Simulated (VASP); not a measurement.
# SrHfO3: Raman and infrared lines, part 4 of 5

Aim: the Raman spectrum of SrHfO3 from finite differences. The cell has space group Pm-3m. The start is a cell from a database of measured crystal structures.

VASP 6.6.1, plane waves and PAW; the level of theory is named at each step.

So far. Step 3 (Relaxation): The forces stay under 1e-4 eV/Å, and the volume now lies -2.7 % from that of the session's start. Step 4 (Modes at the zone centre): The mean electronic (clamped-ion) dielectric constant is 4.46. The three acoustic modes come out within 0.21 cm⁻¹ of zero, and 3 mode(s) are imaginary, so the cell isn't a minimum. The relaxed cell has a = 4.077 Å (conventional setting).

## Step 5: Dielectric tensor along a mode, amplitude 0.05

This step: LDA, displaced atoms; plane waves and PAW (Hf_sv_GW, Sr_sv, O) (VASP 6.6.1).

The atoms are moved both ways along each mode that the steps below name, by 0.05 amu^½ Å of its normal coordinate; the derivative of the dielectric tensor, times V/4π, is the Raman tensor. Where modes are degenerate one is taken, since partners share the powder averages.

INCAR reads:

```
SYSTEM = SrHfO3
PREC = Accurate
ENCUT = 520
EDIFF = 1E-08
NELM = 100
ISMEAR = 0
SIGMA = 0.01
LREAL = .FALSE.
ALGO = Normal
GGA = CA
NBANDS = 26
LASPH = .TRUE.
LWAVE = .FALSE.
LCHARG = .FALSE.
KPAR = 2
LEPSILON = .TRUE.
```

POSCAR reads:

```
SrHfO3
1.0
    4.0770634750      0.0000000000      0.0000000000
    0.0000000000      4.0770634750      0.0000000000
    0.0000000000      0.0000000000      4.0770634750
Hf Sr O
1 1 3
Direct
    0.0000000000      0.0000000000      0.0000000000
    0.5000000000      0.5000000000      0.5000000000
    0.5000000000     -0.0005762906     -0.0014330093
    0.0015213937      0.5000000000      0.0014330093
   -0.0015213937      0.0005762906      0.5000000000
```

KPOINTS reads:

```
Automatic mesh
0
Gamma
6 6 6
0 0 0
```

The projector-augmented-wave data sets are Hf_sv_GW, Sr_sv and O (PBE family, release 64).

Started as:

```
$ mpirun -np 2 vasp_std
```

What it wrote:

```text
[... set-up lines as in an earlier step ...]
 entering main loop
       N       E                     dE             d eps       ncg     rms          rms(c)
DAV:   1     0.279059629342E+03    0.27906E+03   -0.22618E+04  5824   0.151E+03
DAV:   2    -0.409532786520E+02   -0.32001E+03   -0.31285E+03  7872   0.345E+02
DAV:   3    -0.568977067140E+02   -0.15944E+02   -0.15895E+02  7496   0.838E+01
DAV:   4    -0.575125160338E+02   -0.61481E+00   -0.61411E+00  9624   0.958E+00
DAV:   5    -0.575169878668E+02   -0.44718E-02   -0.44715E-02  7468   0.879E-01    0.935E+01
DAV:   6    -0.503337126038E+02    0.71833E+01   -0.37535E+01  6766   0.330E+01    0.777E+01
DAV:   7    -0.500370516941E+02    0.29666E+00   -0.27982E+00  7726   0.107E+01    0.539E+01
DAV:   8    -0.501681817891E+02   -0.13113E+00   -0.69731E-01  7848   0.628E+00    0.437E+01
DAV:   9    -0.499793267191E+02    0.18886E+00   -0.50472E-01  6802   0.516E+00    0.181E+01
DAV:  10    -0.499794330821E+02   -0.10636E-03   -0.16714E-02  9126   0.736E-01    0.864E+00
DAV:  11    -0.499791455371E+02    0.28754E-03   -0.83720E-04  7364   0.183E-01    0.498E+00
DAV:  12    -0.499790410276E+02    0.10451E-03   -0.26082E-04  8674   0.101E-01    0.191E+00
DAV:  13    -0.499790218930E+02    0.19135E-04   -0.11423E-04  9048   0.570E-02    0.734E-01
DAV:  14    -0.499790221962E+02   -0.30316E-06   -0.64920E-06  7898   0.138E-02    0.307E-01
DAV:  15    -0.499790216875E+02    0.50862E-06   -0.28885E-06  8328   0.964E-03    0.307E-02
DAV:  16    -0.499790216767E+02    0.10884E-07   -0.20827E-07  7928   0.298E-03    0.112E-02
DAV:  17    -0.499790216777E+02   -0.99544E-09   -0.11241E-08  5148   0.720E-04
   1 F= -.49979022E+02 E0= -.49979022E+02  d E =0.000000E+00
 Linear response reoptimize wavefunctions to high precision
DAV:   1    -0.499790216782E+02   -0.54433E-09   -0.41648E-09  7418   0.370E-04
DAV:   2    -0.499790216782E+02    0.33197E-10   -0.26317E-10  3706   0.785E-05
 Linear response G [H, r] |phi>, progress :
  Direction:   1
       N       E                     dE             d eps       ncg     rms
RMM:   1    -0.159893580732E+03   -0.15989E+03    0.72346E+02 11949   0.127E+02
RMM:   2    -0.156579759429E+03    0.33138E+01   -0.30902E+01 10180   0.253E+01
RMM:   3    -0.157047006857E+03   -0.46725E+00   -0.41529E+00 12017   0.635E+00
RMM:   4    -0.157150768058E+03   -0.10376E+00   -0.63488E-01 12863   0.206E+00
RMM:   5    -0.157170432094E+03   -0.19664E-01   -0.14576E-01 13274   0.768E-01
RMM:   6    -0.157172994277E+03   -0.25622E-02   -0.30469E-02 13877   0.336E-01
RMM:   7    -0.157173169095E+03   -0.17482E-03    0.16537E-03 14373   0.164E-01
RMM:   8    -0.157173525021E+03   -0.35593E-03   -0.48319E-02 14651   0.862E-02
RMM:   9    -0.157173461704E+03    0.63317E-04    0.14793E-02 14821   0.498E-02
RMM:  10    -0.157173512530E+03   -0.50826E-04    0.11749E-02 14817   0.321E-02
RMM:  11    -0.157173477956E+03    0.34574E-04    0.16686E-02 14604   0.234E-02
RMM:  12    -0.157173569179E+03   -0.91223E-04    0.14093E-02 14497   0.187E-02
RMM:  13    -0.157173596017E+03   -0.26838E-04    0.56742E-03 14302   0.163E-02
RMM:  14    -0.157173744359E+03   -0.14834E-03    0.39001E-03 14203   0.149E-02
RMM:  15    -0.157173621889E+03    0.12247E-03    0.28983E-03 14127   0.141E-02
RMM:  16    -0.157173815464E+03   -0.19358E-03    0.42763E-03 14019   0.137E-02
RMM:  17    -0.157173663350E+03    0.15211E-03    0.24082E-03 13894   0.134E-02
RMM:  18    -0.157173854152E+03   -0.19080E-03    0.43017E-03 13811   0.132E-02
 Linear response G [H, r] |phi>, progress :
  Direction:   2
       N       E                     dE             d eps       ncg     rms
RMM:   1    -0.159974848777E+03   -0.15997E+03    0.72263E+02 11959   0.127E+02
RMM:   2    -0.156566558477E+03    0.34083E+01   -0.30576E+01 10183   0.252E+01
RMM:   3    -0.157055276680E+03   -0.48872E+00   -0.42115E+00 12005   0.631E+00
RMM:   4    -0.157155446572E+03   -0.10017E+00   -0.64617E-01 12849   0.205E+00
RMM:   5    -0.157173443396E+03   -0.17997E-01   -0.14054E-01 13246   0.763E-01
RMM:   6    -0.157176728154E+03   -0.32848E-02   -0.33974E-02 13835   0.334E-01
RMM:   7    -0.157177291603E+03   -0.56345E-03   -0.94109E-03 14377   0.163E-01
RMM:   8    -0.157177399522E+03   -0.10792E-03   -0.35171E-02 14607   0.853E-02
RMM:   9    -0.157177398542E+03    0.98006E-06   -0.56093E-03 14764   0.490E-02
RMM:  10    -0.157177428137E+03   -0.29594E-04   -0.19624E-02 14730   0.316E-02
RMM:  11    -0.157177201561E+03    0.22658E-03   -0.12624E-02 14533   0.229E-02
RMM:  12    -0.157177398649E+03   -0.19709E-03   -0.17632E-02 14383   0.182E-02
RMM:  13    -0.157177331619E+03    0.67030E-04   -0.14015E-02 14275   0.158E-02
RMM:  14    -0.157177458777E+03   -0.12716E-03   -0.12183E-02 14089   0.144E-02
RMM:  15    -0.157177430612E+03    0.28165E-04   -0.10249E-02 14024   0.136E-02
RMM:  16    -0.157177557591E+03   -0.12698E-03   -0.17884E-02 13930   0.131E-02
RMM:  17    -0.157177366191E+03    0.19140E-03   -0.92356E-03 13802   0.128E-02
RMM:  18    -0.157177470417E+03   -0.10423E-03   -0.19217E-02 13805   0.127E-02
 Linear response G [H, r] |phi>, progress :
  Direction:   3
       N       E                     dE             d eps       ncg     rms
RMM:   1    -0.159911104968E+03   -0.15991E+03    0.72330E+02 11949   0.127E+02
RMM:   2    -0.156568941241E+03    0.33422E+01   -0.30800E+01 10185   0.253E+01
RMM:   3    -0.157045766392E+03   -0.47683E+00   -0.41609E+00 12004   0.635E+00
RMM:   4    -0.157149364332E+03   -0.10360E+00   -0.62234E-01 12848   0.206E+00
RMM:   5    -0.157169372443E+03   -0.20008E-01   -0.13568E-01 13275   0.769E-01
RMM:   6    -0.157173730781E+03   -0.43583E-02   -0.42928E-02 13882   0.338E-01
RMM:   7    -0.157173892933E+03   -0.16215E-03   -0.21132E-02 14390   0.165E-01
RMM:   8    -0.157174116093E+03   -0.22316E-03   -0.11550E-02 14647   0.869E-02
RMM:   9    -0.157174363541E+03   -0.24745E-03   -0.12598E-02 14847   0.504E-02
RMM:  10    -0.157173971669E+03    0.39187E-03   -0.13175E-02 14829   0.328E-02
RMM:  11    -0.157174243907E+03   -0.27224E-03   -0.13007E-02 14643   0.241E-02
RMM:  12    -0.157174021351E+03    0.22256E-03   -0.20516E-03 14481   0.195E-02
RMM:  13    -0.157174025082E+03   -0.37311E-05   -0.14202E-03 14284   0.170E-02
RMM:  14    -0.157174096142E+03   -0.71059E-04   -0.43454E-03 14196   0.156E-02
RMM:  15    -0.157173992093E+03    0.10405E-03    0.74930E-05 14120   0.148E-02
RMM:  16    -0.157174049019E+03   -0.56927E-04   -0.49499E-03 13995   0.143E-02
RMM:  17    -0.157174076119E+03   -0.27099E-04    0.78132E-04 13944   0.140E-02
RMM:  18    -0.157174028450E+03    0.47669E-04   -0.43970E-03 13860   0.139E-02
[...]
change of polarisation eV/A/(eV/A) component  2 :     0.000     1.358    -0.000
 dielectric tensor                  component  2 :     0.000     4.627    -0.000
 Linear response to external field (no local field effect), progress :
  Direction:   3
       N       E                     dE             d eps       ncg     rms          rms(c)
RMM:   1    -0.650647073316E+00   -0.65065E+00   -0.26124E+00 12136   0.355E+00
RMM:   2    -0.675134971822E+00   -0.24488E-01   -0.64931E-02 11364   0.867E-01
RMM:   3    -0.678418007104E+00   -0.32830E-02   -0.11578E-02 12267   0.261E-01
RMM:   4    -0.679019096804E+00   -0.60109E-03   -0.14252E-03 12798   0.854E-02
RMM:   5    -0.679087230051E+00   -0.68133E-04   -0.20362E-04 13038   0.317E-02
RMM:   6    -0.679097731916E+00   -0.10502E-04   -0.29880E-05 13104   0.125E-02
RMM:   7    -0.679099431392E+00   -0.16995E-05    0.13812E-05 12937   0.576E-03
RMM:   8    -0.679099730706E+00   -0.29931E-06    0.91807E-06 12803   0.280E-03
RMM:   9    -0.679099782516E+00   -0.51810E-07    0.59052E-06 12373   0.155E-03
RMM:  10    -0.679099792002E+00   -0.94861E-08    0.16657E-06 12042   0.104E-03
RMM:  11    -0.679099794456E+00   -0.24538E-08    0.56199E-07 11601   0.835E-04
RMM:  12    -0.679099795472E+00   -0.10153E-08   -0.10507E-07 10941   0.749E-04
RMM:  13    -0.679099795697E+00   -0.22570E-09   -0.20008E-07 10211   0.713E-04
RMM:  14    -0.679099796100E+00   -0.40293E-09   -0.44642E-07  9397   0.696E-04
RMM:  15    -0.679099796110E+00   -0.10070E-10   -0.57761E-07  8916   0.689E-04
 change of polarisation eV/A/(eV/A) component  3 :    -0.000    -0.000     1.358
 dielectric tensor                  component  3 :    -0.000    -0.000     4.626
 Linear response to external field, progress :
  Direction:   1
       N       E                     dE             d eps       ncg     rms          rms(c)
RMM:   1    -0.650510627863E+00   -0.65051E+00   -0.26110E+00 12139   0.354E+00
RMM:   2    -0.675140215355E+00   -0.24630E-01   -0.65031E-02 11364   0.869E-01    0.148E+00
RMM:   3    -0.659694125052E+00    0.15446E-01   -0.23920E-02 10131   0.902E-01    0.891E-01
RMM:   4    -0.674420783711E+00   -0.14727E-01   -0.17955E-02 10346   0.869E-01    0.231E-01
RMM:   5    -0.680242278801E+00   -0.58215E-02   -0.41351E-03 11971   0.251E-01    0.555E-02
RMM:   6    -0.680495474104E+00   -0.25320E-03   -0.54641E-04 12777   0.722E-02    0.433E-02
RMM:   7    -0.681141440529E+00   -0.64597E-03   -0.56978E-05 12612   0.322E-02    0.149E-02
RMM:   8    -0.680993277618E+00    0.14816E-03    0.73825E-06 12892   0.160E-02    0.439E-03
RMM:   9    -0.680995522890E+00   -0.22453E-05    0.38909E-06 13510   0.635E-03    0.269E-03
RMM:  10    -0.681033987251E+00   -0.38464E-04    0.26991E-06 13721   0.327E-03    0.423E-04
RMM:  11    -0.681032935056E+00    0.10522E-05    0.11908E-06 13677   0.178E-03    0.328E-04
RMM:  12    -0.681033824898E+00   -0.88984E-06   -0.29837E-07 13334   0.118E-03    0.206E-04
RMM:  13    -0.681035297590E+00   -0.14727E-05   -0.18919E-07 12722   0.900E-04    0.599E-05
RMM:  14    -0.681035000644E+00    0.29695E-06   -0.39416E-07 11924   0.750E-04    0.947E-05
RMM:  15    -0.681035205713E+00   -0.20507E-06   -0.53099E-07 11178   0.677E-04    0.745E-05
RMM:  16    -0.681034911217E+00    0.29450E-06   -0.59599E-07 10276   0.642E-04    0.144E-04
RMM:  17    -0.681035402623E+00   -0.49141E-06   -0.62113E-07 10370   0.628E-04    0.547E-05
RMM:  18    -0.681035491320E+00   -0.88697E-07   -0.60921E-07  9389   0.611E-04    0.419E-05
RMM:  19    -0.681035524682E+00   -0.33362E-07   -0.58280E-07  8902   0.604E-04    0.376E-05
RMM:  20    -0.681035586107E+00   -0.61425E-07   -0.62491E-07  8798   0.601E-04    0.282E-05
RMM:  21    -0.681035636728E+00   -0.50620E-07   -0.58494E-07  8540   0.599E-04    0.216E-05
RMM:  22    -0.681035738979E+00   -0.10225E-06   -0.58298E-07  8769   0.600E-04    0.638E-06
 change of polarisation eV/A/(eV/A) component  1 :     1.296     0.000    -0.000
 dielectric tensor                  component  1 :     4.459     0.000    -0.000
 Linear response to external field, progress :
  Direction:   2
       N       E                     dE             d eps       ncg     rms          rms(c)
RMM:   1    -0.650666860397E+00   -0.65067E+00   -0.26126E+00 12122   0.354E+00
RMM:   2    -0.675152685610E+00   -0.24486E-01   -0.65317E-02 11342   0.867E-01    0.148E+00
RMM:   3    -0.659700207855E+00    0.15452E-01   -0.23862E-02 10102   0.901E-01    0.891E-01
RMM:   4    -0.674421063356E+00   -0.14721E-01   -0.17951E-02 10337   0.869E-01    0.231E-01
RMM:   5    -0.680236795574E+00   -0.58157E-02   -0.41174E-03 11945   0.251E-01    0.553E-02
RMM:   6    -0.680495641056E+00   -0.25885E-03   -0.54348E-04 12770   0.717E-02    0.430E-02
RMM:   7    -0.681181794018E+00   -0.68615E-03   -0.79632E-05 12547   0.325E-02    0.147E-02
RMM:   8    -0.680979036923E+00    0.20276E-03    0.12754E-06 12907   0.161E-02    0.449E-03
RMM:   9    -0.681002087245E+00   -0.23050E-04    0.23794E-06 13485   0.630E-03    0.222E-03
RMM:  10    -0.681033796599E+00   -0.31709E-04    0.21720E-06 13680   0.312E-03    0.357E-04
RMM:  11    -0.681033321870E+00    0.47473E-06    0.56827E-07 13723   0.173E-03    0.372E-04
RMM:  12    -0.681033976263E+00   -0.65439E-06    0.14334E-07 13106   0.111E-03    0.325E-04
RMM:  13    -0.681034613837E+00   -0.63757E-06    0.78617E-09 12722   0.829E-04    0.238E-04
RMM:  14    -0.681036339045E+00   -0.17252E-05   -0.59598E-07 12121   0.726E-04    0.501E-05
RMM:  15    -0.681036229699E+00    0.10935E-06   -0.37283E-07 11113   0.630E-04    0.413E-05
RMM:  16    -0.681036298708E+00   -0.69009E-07   -0.59925E-07 10110   0.598E-04    0.251E-05
RMM:  17    -0.681036300376E+00   -0.16687E-08   -0.45270E-07  9706   0.581E-04    0.168E-05
RMM:  18    -0.681036302218E+00   -0.18414E-08   -0.58196E-07  8902   0.570E-04    0.127E-05
RMM:  19    -0.681036334921E+00   -0.32703E-07   -0.44632E-07  8952   0.566E-04    0.848E-06
 change of polarisation eV/A/(eV/A) component  2 :     0.000     1.296    -0.000
 dielectric tensor                  component  2 :     0.000     4.459    -0.000
 Linear response to external field, progress :
  Direction:   3
       N       E                     dE             d eps       ncg     rms          rms(c)
RMM:   1    -0.650647073316E+00   -0.65065E+00   -0.26124E+00 12136   0.355E+00
RMM:   2    -0.675139138658E+00   -0.24492E-01   -0.64970E-02 11371   0.870E-01    0.148E+00
RMM:   3    -0.659688765996E+00    0.15450E-01   -0.23923E-02 10129   0.902E-01    0.891E-01
RMM:   4    -0.674413118462E+00   -0.14724E-01   -0.17963E-02 10357   0.869E-01    0.231E-01
RMM:   5    -0.680245293657E+00   -0.58322E-02   -0.41552E-03 11963   0.252E-01    0.556E-02
RMM:   6    -0.680494702530E+00   -0.24941E-03   -0.54115E-04 12781   0.721E-02    0.435E-02
RMM:   7    -0.681138347580E+00   -0.64365E-03   -0.51060E-05 12601   0.322E-02    0.149E-02
RMM:   8    -0.680993086927E+00    0.14526E-03    0.96367E-06 12911   0.160E-02    0.442E-03
RMM:   9    -0.680993234972E+00   -0.14805E-06   -0.15485E-08 13525   0.639E-03    0.270E-03
RMM:  10    -0.681032518654E+00   -0.39284E-04    0.31040E-06 13692   0.329E-03    0.481E-04
RMM:  11    -0.681031144420E+00    0.13742E-05    0.15112E-06 13706   0.182E-03    0.344E-04
RMM:  12    -0.681031952647E+00   -0.80823E-06    0.16408E-07 13359   0.120E-03    0.237E-04
RMM:  13    -0.681033118746E+00   -0.11661E-05   -0.96938E-08 12787   0.904E-04    0.106E-04
RMM:  14    -0.681033456391E+00   -0.33765E-06   -0.51108E-07 12010   0.766E-04    0.763E-05
RMM:  15    -0.681033657930E+00   -0.20154E-06   -0.40486E-07 11191   0.699E-04    0.566E-05
RMM:  16    -0.681033796212E+00   -0.13828E-06   -0.65277E-07 10151   0.665E-04    0.408E-05
RMM:  17    -0.681034180537E+00   -0.38432E-06   -0.68067E-07 10261   0.655E-04    0.358E-05
RMM:  18    -0.681033970149E+00    0.21039E-06   -0.67842E-07  8987   0.637E-04    0.127E-05
RMM:  19    -0.681034012944E+00   -0.42795E-07   -0.68655E-07  8729   0.631E-04    0.923E-06
 change of polarisation eV/A/(eV/A) component  3 :    -0.000    -0.000     1.296
 dielectric tensor                  component  3 :    -0.000    -0.000     4.459
 Born effective charges drift removed
```

The job ended after 9.4 min (2 MPI ranks of AMD EPYC 9R45, shared host; peak memory 1.4 GiB; 19 min of CPU time).

From OUTCAR (step 5):

```text
   k-points           NKPTS =    112   k-points in BZ     NKDIM =    112   number of bands    NBANDS=     26

   NELECT =      40.0000    total number of electrons

  Total       -0.0021670     -0.0034209     -0.0023528      0.0002496     -0.0002331     -0.0006294
  in kB       -0.0512292     -0.0808735     -0.0556223      0.0059000     -0.0055112     -0.0148798
  external PRESSURE =      -0.0625750 kB  Pullay stress =       0.0000000 kB

 POSITION                                       TOTAL-FORCE (eV/Angst)
 -----------------------------------------------------------------------------------
      0.00000      0.00000      0.00000         0.000005      0.000000      0.000006
      2.03853      2.03853      2.03853         0.000005     -0.000000      0.000005
      2.03853      4.07471      4.07122         0.000002      0.001331      0.003297
      0.00620      2.03853      0.00584        -0.003513     -0.000000     -0.003309
      4.07086      0.00235      2.03853         0.003501     -0.001331      0.000001
 -----------------------------------------------------------------------------------
    total drift:                               -0.000020     -0.000001     -0.000021

 MACROSCOPIC STATIC DIELECTRIC TENSOR (including local field effects in DFT)
 ------------------------------------------------------
           4.459090     0.000016    -0.000039
           0.000009     4.459123    -0.000007
          -0.000020    -0.000012     4.459095
 ------------------------------------------------------

 PIEZOELECTRIC TENSOR (including local field effects)  for field in x, y, z        (C/m^2)
          XX          YY          ZZ          XY          YZ          ZX
  --------------------------------------------------------------------------------
  x    -0.00020    -0.00275     0.00291     0.00295    -0.00000     0.00742
  y     0.00129    -0.00057    -0.00080    -0.00792    -0.00739     0.00000
  z     0.00359    -0.00156    -0.00223     0.00001    -0.00297     0.00792

 BORN EFFECTIVE CHARGES (including local field effects) (in |e|, cummulative output)
 ---------------------------------------------------------------------------------
 ion    1
    1     5.81856     0.00002    -0.00011
    2     0.00009     5.81853    -0.00001
    3    -0.00021    -0.00003     5.81859
 ion    2
    1     2.57900    -0.00002     0.00004
    2    -0.00004     2.57906     0.00000
    3     0.00002     0.00002     2.57897
 ion    3
    1    -4.64000     0.00002    -0.00001
    2    -0.00002    -1.87880    -0.00002
    3     0.00008     0.00001    -1.87878
 ion    4
    1    -1.87880    -0.00001     0.00005
    2    -0.00003    -4.64003    -0.00001
    3     0.00002     0.00003    -1.87879
 ion    5
    1    -1.87877    -0.00002     0.00004
    2     0.00000    -1.87877     0.00004
    3     0.00010    -0.00004    -4.63999

[... 4 parts as in an earlier step ...]

[... 6 further parts left out ...]
```

Numbers from this step:

```yaml
fermi_energy: 3.707 eV
pressure: -0.006257 GPa
```

Electronic dielectric tensor with local fields:

```
4.46 0.00 0.00
0.00 4.46 0.00
0.00 0.00 4.46
```

Born effective charge (e), principal values of the symmetric part by kind of site:

```tsv
atom	atoms with these values	low	middle	high	mean
Hf1	1	5.82	5.82	5.82	5.82
Sr2	1	2.58	2.58	2.58	2.58
O3	3	-4.64	-1.88	-1.88	-2.80
```

In full for O3:

```
-4.64  0.00  0.00
 0.00 -1.88  0.00
 0.00  0.00 -1.88
```

[end of part 4 of 5]

[Lines on the potential files, build, host, timing and source positions are cut from VASP's logs without a mark.]

[Logs are printed without paths, hosts, clocks, repeated set-up lines and the standing remarks that a program may print on its own settings, such as how far it seeks lower states.]

[Hosts, paths, dates, database ids (printed as entryN), source tags and the programs' standing remarks are cut or masked in the printed files.]
